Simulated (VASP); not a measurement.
# Be3Ir (P1) in VASP: density of states with LAK

Aim: the density of states of Be3Ir with LAK.

Program: VASP 6.6.1. These are calculated values, not measurements. Logs are shortened: lines on timing, memory, paths and dates and some standing lists are left out, and cuts for length are marked.

## 1. The cell of the first run

The typed cell holds 8 atoms: a = 3.263 Å, b = 3.263 Å, c = 7.251 Å, α = 90.00°, β = 90.00°, γ = 90.00°.

The cell comes from a database or a generator and needn't be the stable form of this composition.

## 2. Density of states, LAK (a zone-boundary wave of random shape, sigma 0.25 Å)

File run.py:

```python
from ase.calculators.vasp import Vasp
from ase.dft.dos import DOS
from ase.io import read

atoms = read('POSCAR')
calc = Vasp(
    directory='calc',
    pp='PBE',
    setups='recommended',
    prec='Accurate',
    encut=520,
    ediff=1e-07,
    ismear=1,
    sigma=0.2,
    lreal=False,
    lasph=True,
    nelm=60,
    algo='Normal',
    isif=2,
    lwave=False,
    lcharg=False,
    lmaxmix=4,
    metagga='LAK',
    lmixtau=True,
    lorbit=10,
    kpts=[8, 8, 4],
    gamma=True,
    nbands=25,
)
atoms.calc = calc

print('energy (eV):', atoms.get_potential_energy())
print('free energy (eV):', atoms.get_potential_energy(force_consistent=True))
print('forces (eV/A):')
print(atoms.get_forces())
print('stress (eV/A^3, Voigt):', atoms.get_stress())
print('Fermi level (eV):', calc.get_fermi_level())
dos = DOS(calc, width=0.05, window=(-10, 10), npts=201)
print('E - E_F (eV), DOS (1/eV)')
for e, g in zip(dos.get_energies(), dos.get_dos()):
    print(f'{e:8.3f} {g:10.4f}')
```

File POSCAR:

```
Be3Ir
1.0
    0.0000000000     -3.2632161000      0.0000000000
   -3.2632161000      0.0000000000      0.0000000000
    0.0000000000      0.0000000000     -7.2511445800
Be Ir
6 2
Direct
    0.1001085100      0.5751650700      0.2384620700
    0.3998914900      0.9248349300      0.7615379300
    0.4124182300      0.9570946600      0.2487738400
    0.0875817700      0.5429053400      0.7512261600
    0.5154860600      0.5571585700      0.9937076200
    0.9845139400      0.9428414300      0.5062923800
    0.5586579700      0.5932395200      0.5458425900
    0.9413420300      0.9067604800      0.9541574100
```

Potentials or basis: VASP PAW PBE potentials, release 64 (Be, Ir).

On the command line:

```console
$ python run.py
```

Output:

```text
energy (eV): 83.01518444
free energy (eV): 83.01462907
forces (eV/A):
[[ 5.06744359  5.03071777 -0.31847752]
 [-5.97495299 -4.61129201 -0.34465762]
 [-4.80705003 -4.93024073 -0.28662401]
 [ 6.14762312  4.07478075  1.78553016]
 [ 5.31034438  4.52357296 -1.44356117]
 [-5.16069971 -4.68780466  1.25910385]
 [ 7.74248822  5.03037803  4.72587756]
 [-8.32519657 -4.43011212 -5.37719126]]
stress (eV/A^3, Voigt): [-0.31720258 -0.38668075 -0.15496462  0.0793618  -0.05742313 -0.22721721]
Fermi level (eV): 7.69994169
E - E_F (eV), DOS (1/eV)
 -10.000     0.4444
  -9.900     0.9948
  -9.800     1.0454
  -9.700     1.3582
  -9.600     1.3775
  -9.500     1.1579
[... 193 lines left out ...]
   9.900     0.1217
  10.000     0.3871
```

OUTCAR:

```text
ENCUT = 520.000000
   EDIFF = 1.00e-07
   METAGGA = LAK
   PREC = Accurate
   ISIF = 2
   ISMEAR = 1
   LORBIT = 10
[... 932 lines left out ...]
  free  energy   TOTEN  =        83.0146290699 eV

  energy  without entropy=       83.0162951935  energy(sigma->0) =       83.01518444

 total charge

# of ion       s       p       d       tot
------------------------------------------
    1        0.459   0.683   0.000   1.143
    2        0.574   1.035   0.000   1.609
    3        0.449   0.671   0.000   1.120
    4        0.558   1.003   0.000   1.561
    5        0.512   0.882   0.000   1.394
    6        0.506   0.849   0.000   1.355
    7        0.802   0.645   7.498   8.945
    8        0.838   0.693   7.559   9.091
--------------------------------------------------
tot          4.698   6.463  15.057  26.218
```

Run time: 10 min. Hardware: 1 thread of AMD EPYC 9R45 (Zen 5), shared host; peak memory 0.31 GiB.

Results:

| Item | Value |
| --- | --- |
| Free energy | 83.0146 eV |
| Pressure | 45.9 GPa |
| Largest force | 10.856 eV/Å |
| Band gap on the k mesh | none (metal or under the smearing width) |
| Valence electrons inside the program's atomic spheres | Be 1.14, 1.61, 1.12, 1.56, 1.39, 1.35; Ir 8.95, 9.09 |

Forces in eV/Å, atoms in the order of the input:
```
Be   5.067  5.031 -0.318
Be  -5.975 -4.611 -0.345
Be  -4.807 -4.930 -0.287
Be   6.148  4.075  1.786
Be   5.310  4.524 -1.444
Be  -5.161 -4.688  1.259
Ir   7.742  5.030  4.726
Ir  -8.325 -4.430 -5.377
```

States per cell in windows of 0.5 eV (zero at the Fermi level; states under -8 eV left out):
| from (eV) | total | Ir7_d | Ir8_d | Be2_p | Be1_p | Be4_p | Be3_p |
| --- | --- | --- | --- | --- | --- | --- | --- |
| -8.0 | 0.75 | 0.08 | 0.11 | 0.04 | 0.01 | 0.03 | 0.01 |
| -7.5 | 1.56 | 0.23 | 0.29 | 0.10 | 0.02 | 0.10 | 0.02 |
| -7.0 | 0.98 | 0.14 | 0.18 | 0.04 | 0.03 | 0.04 | 0.03 |
| -6.5 | 1.89 | 0.34 | 0.49 | 0.06 | 0.06 | 0.06 | 0.05 |
| -6.0 | 2.36 | 0.61 | 0.63 | 0.07 | 0.05 | 0.07 | 0.05 |
| -5.5 | 1.43 | 0.40 | 0.39 | 0.04 | 0.03 | 0.04 | 0.03 |
| -5.0 | 1.91 | 0.52 | 0.68 | 0.07 | 0.03 | 0.06 | 0.03 |
| -4.5 | 3.17 | 1.00 | 1.15 | 0.10 | 0.06 | 0.09 | 0.05 |
| -4.0 | 3.48 | 1.29 | 1.07 | 0.11 | 0.07 | 0.11 | 0.07 |
| -3.5 | 2.38 | 0.90 | 0.65 | 0.06 | 0.06 | 0.06 | 0.06 |
| -3.0 | 0.80 | 0.26 | 0.24 | 0.02 | 0.02 | 0.02 | 0.02 |
| -2.5 | 1.12 | 0.37 | 0.29 | 0.03 | 0.04 | 0.03 | 0.04 |
| -2.0 | 0.95 | 0.21 | 0.31 | 0.03 | 0.04 | 0.03 | 0.04 |
| -1.5 | 1.10 | 0.36 | 0.25 | 0.04 | 0.04 | 0.04 | 0.04 |
| -1.0 | 1.31 | 0.31 | 0.33 | 0.05 | 0.05 | 0.05 | 0.05 |
| -0.5 | 1.35 | 0.33 | 0.30 | 0.05 | 0.04 | 0.05 | 0.04 |
| 0.0 | 1.27 | 0.25 | 0.22 | 0.06 | 0.05 | 0.06 | 0.05 |
| 0.5 | 1.12 | 0.17 | 0.16 | 0.05 | 0.08 | 0.05 | 0.07 |
| 1.0 | 0.81 | 0.12 | 0.10 | 0.03 | 0.06 | 0.03 | 0.06 |
| 1.5 | 0.85 | 0.11 | 0.10 | 0.03 | 0.07 | 0.04 | 0.07 |
| 2.0 | 0.76 | 0.10 | 0.10 | 0.04 | 0.06 | 0.04 | 0.06 |
| 2.5 | 0.87 | 0.08 | 0.08 | 0.04 | 0.10 | 0.04 | 0.10 |
| 3.0 | 0.82 | 0.08 | 0.08 | 0.04 | 0.07 | 0.04 | 0.06 |
| 3.5 | 0.63 | 0.07 | 0.06 | 0.03 | 0.04 | 0.03 | 0.04 |
| 4.0 | 1.07 | 0.10 | 0.10 | 0.06 | 0.06 | 0.06 | 0.05 |
| 4.5 | 1.20 | 0.11 | 0.11 | 0.07 | 0.05 | 0.07 | 0.05 |
| 5.0 | 1.17 | 0.10 | 0.10 | 0.06 | 0.06 | 0.06 | 0.05 |
| 5.5 | 1.14 | 0.09 | 0.09 | 0.06 | 0.06 | 0.06 | 0.06 |
| 6.0 | 1.29 | 0.09 | 0.09 | 0.06 | 0.08 | 0.06 | 0.08 |
| 6.5 | 0.93 | 0.06 | 0.06 | 0.04 | 0.05 | 0.04 | 0.05 |
| 7.0 | 1.51 | 0.10 | 0.10 | 0.07 | 0.10 | 0.07 | 0.10 |
| 7.5 | 1.37 | 0.09 | 0.08 | 0.06 | 0.09 | 0.06 | 0.09 |

Caveat: the pressure on the cell as given is tens of GPa; the PAW data sets were made with another functional, which shifts forces and pressure a little.
